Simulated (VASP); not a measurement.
CuCl in VASP 6.6.1, single-point calculation

INCAR

```
LASPH = .TRUE.
PREC = Accurate
ENCUT = 200
IBRION = -1
ISIF = 2
ISMEAR = -1
GGA = PE
LWAVE = .FALSE.
LREAL = .FALSE.
LCHARG = .FALSE.
SIGMA = 0.02
NSW = 0
IVDW = 12
NBANDS = 16
NELM = 120
EDIFF = 1E-7
```

KPOINTS

```
KPOINTS created by Atomic Simulation Environment
0
Gamma
12 12 12
0 0 0
```

POSCAR

```
Cu Cl
 1.0000000000000000
     1.8533061339017758    1.0700067952989749    3.1817067249000002
    -1.8533061339017758    1.0700067952989749    3.1817067249000002
     0.0000000000000000   -2.1400135905979498    3.1817067249000002
 Cu  Cl
   1   1
Cartesian
  0.0000000000000000 -0.0000000000000001  9.5178500815393825
 -0.0000000000000000 -0.0000000000000000  2.2512830938657213
```

The recommended PBE PAW datasets give the neutral cell 18 valence electrons.

Command

```
mpirun -np 1 vasp_std
```

OSZICAR

```
N       E                     dE             d eps       ncg     rms          rms(c)
DAV:   1     0.691552515071E+02    0.69155E+02   -0.51304E+03  6192   0.559E+02
DAV:   2    -0.285903728026E+01   -0.72014E+02   -0.66641E+02  7256   0.165E+02
DAV:   3    -0.510680096351E+01   -0.22478E+01   -0.22384E+01  7568   0.328E+01
DAV:   4    -0.513040209882E+01   -0.23601E-01   -0.23597E-01  7520   0.371E+00
DAV:   5    -0.513080290625E+01   -0.40081E-03   -0.40080E-03  7496   0.444E-01    0.124E+01
DAV:   6    -0.487999165129E+01    0.25081E+00   -0.41367E+00  6056   0.337E+01    0.723E+00
DAV:   7    -0.469965447733E+01    0.18034E+00   -0.80931E-01  6088   0.176E+01    0.486E+00
DAV:   8    -0.470964505131E+01   -0.99906E-02   -0.33125E-02  8008   0.224E+00    0.543E-01
DAV:   9    -0.470584949896E+01    0.37956E-02   -0.16674E-02  7000   0.224E+00    0.690E-02
DAV:  10    -0.470611510686E+01   -0.26561E-03   -0.92423E-04  7224   0.218E-01    0.581E-02
DAV:  11    -0.470611537234E+01   -0.26548E-06   -0.29610E-05  8080   0.687E-02    0.277E-02
DAV:  12    -0.470611551012E+01   -0.13778E-06   -0.32913E-06  8936   0.201E-02    0.148E-02
DAV:  13    -0.470611499397E+01    0.51615E-06   -0.29476E-06  8176   0.300E-02    0.439E-03
DAV:  14    -0.470611517369E+01   -0.17972E-06   -0.61527E-07  7672   0.661E-03    0.172E-03
DAV:  15    -0.470611518441E+01   -0.10718E-07   -0.14995E-08  4384   0.130E-03
   1 F= -.52944648E+01 E0= -.52944648E+01  d E =-.850387E-12
```

Standard output (part)

```
POSCAR found type information on POSCAR CuCl
 POSCAR found :  2 types and       2 ions
 LDA part: xc-table for (Slater+PW92), standard interpolation
 POSCAR, INCAR and KPOINTS ok, starting setup
 WAVECAR not read
 entering main loop
```

From OUTCAR

```
k-points           NKPTS =    189   k-points in BZ     NKDIM =    189   number of bands    NBANDS=     16

   NELECT =      18.0000    total number of electrons

   dimension x,y,z NGX =    18 NGY =   18 NGZ =   18
   dimension x,y,z NGXF=    36 NGYF=   36 NGZF=   36

  energy-cutoff  :      200.00
  volume of cell :       37.86
      direct lattice vectors                 reciprocal lattice vectors
     1.853306134  1.070006795  3.181706725     0.269788132  0.155762251  0.104765575
    -1.853306134  1.070006795  3.181706725    -0.269788132  0.155762251  0.104765575
     0.000000000 -2.140013591  3.181706725     0.000000000 -0.311524501  0.104765575

 k-points in reciprocal lattice and weights: KPOINTS created by Atomic Simulation Env
   0.00000000  0.00000000  0.00000000       0.001
   0.08333333  0.00000000  0.00000000       0.003
   0.16666667  0.00000000  0.00000000       0.003
   0.25000000  0.00000000  0.00000000       0.003
   0.33333333 -0.00000000  0.00000000       0.003
   0.41666667  0.00000000 -0.00000000       0.003
   0.50000000  0.00000000  0.00000000       0.002
   0.08333333  0.08333333  0.00000000       0.003
   ...

 E-fermi :   4.5397

 k-point     1 :       0.0000    0.0000    0.0000
  band No.  band energies     occupation
      1     -12.9746      2.00000
      2      -0.9191      2.00000
      3      -0.6219      2.00000
      4      -0.6219      2.00000
      5       2.5891      2.00000
      6       2.5891      2.00000
      7       4.0059      2.00000
      8       4.0059      2.00000
      9       4.0863      2.00000
     10       4.9921      0.00000
     11      10.8692      0.00000
     12      11.5527      0.00000
     13      11.5527      0.00000
     14      16.4124      0.00000
     15      16.4124      0.00000
     16      17.3161      0.00000

 k-point     2 :       0.0833    0.0000    0.0000
  band No.  band energies     occupation
      1     -12.9425      2.00000
      2      -0.9246      2.00000
      3      -0.7213      2.00000
      4      -0.6055      2.00000
      5       2.5935      2.00000
      6       2.6104      2.00000
      7       3.8453      2.00000
      8       4.0125      2.00000
      9       4.0606      2.00000
     10       5.3314      0.00000
     11      10.9695      0.00000
     12      11.3639      0.00000
     13      11.6462      0.00000
     14      16.0000      0.00000
     15      16.0926      0.00000
     16      17.6688      0.00000

 k-point     3 :       0.1667    0.0000    0.0000
  band No.  band energies     occupation
      1     -12.8523      2.00000
      2      -1.1371      2.00000
      3      -0.8239      2.00000
      4      -0.5841      2.00000
      5       2.7122      2.00000
      6       2.7310      2.00000
      7       3.5993      2.00000
      8       4.0059      2.00000
      9       4.0270      2.00000
     10       6.0119      0.00000
     11      10.8529      0.00000
     12      11.3954      0.00000
     13      11.8287      0.00000
     14      15.4314      0.00000
     15      15.7113      0.00000
     16      17.3764      0.00000

 ...

  Total     -23.04474   -23.04474   -23.23146     0.00000     0.00000     0.00000
  in kB    -975.29785  -975.29785  -983.20007     0.00000     0.00000     0.00000
  external pressure =     -977.93 kB  Pullay stress =        0.00 kB

 POSITION                                       TOTAL-FORCE (eV/Angst)
 -----------------------------------------------------------------------------------
      0.00000      0.00000      9.51785         0.000000     -0.000000     -0.009044
      0.00000      0.00000      2.25128         0.000000      0.000000      0.009044
 -----------------------------------------------------------------------------------
    total drift:                               -0.000000     -0.000006     -0.004965

  FREE ENERGIE OF THE ION-ELECTRON SYSTEM (eV)
  ---------------------------------------------------
  free  energy   TOTEN  =        -5.2944648388 eV

  energy  without entropy=       -5.2944648388  energy(sigma->0) =       -5.29446484
```

It converged. Results: gap between bands v and c on the k mesh 0.91 eV; least direct gap on the k mesh 0.91 eV; pressure -97.8 GPa. Band v is the last that the valence electrons fill when counted band by band, and c is the next.

On sound settings PBE gives a gap of 0.63 eV on its mesh and a pressure of 2.9 GPa for the intended cell.

The run took about 22 s on one core of a shared host (Intel Xeon Platinum 8488C) and held 0.14 GiB at most.
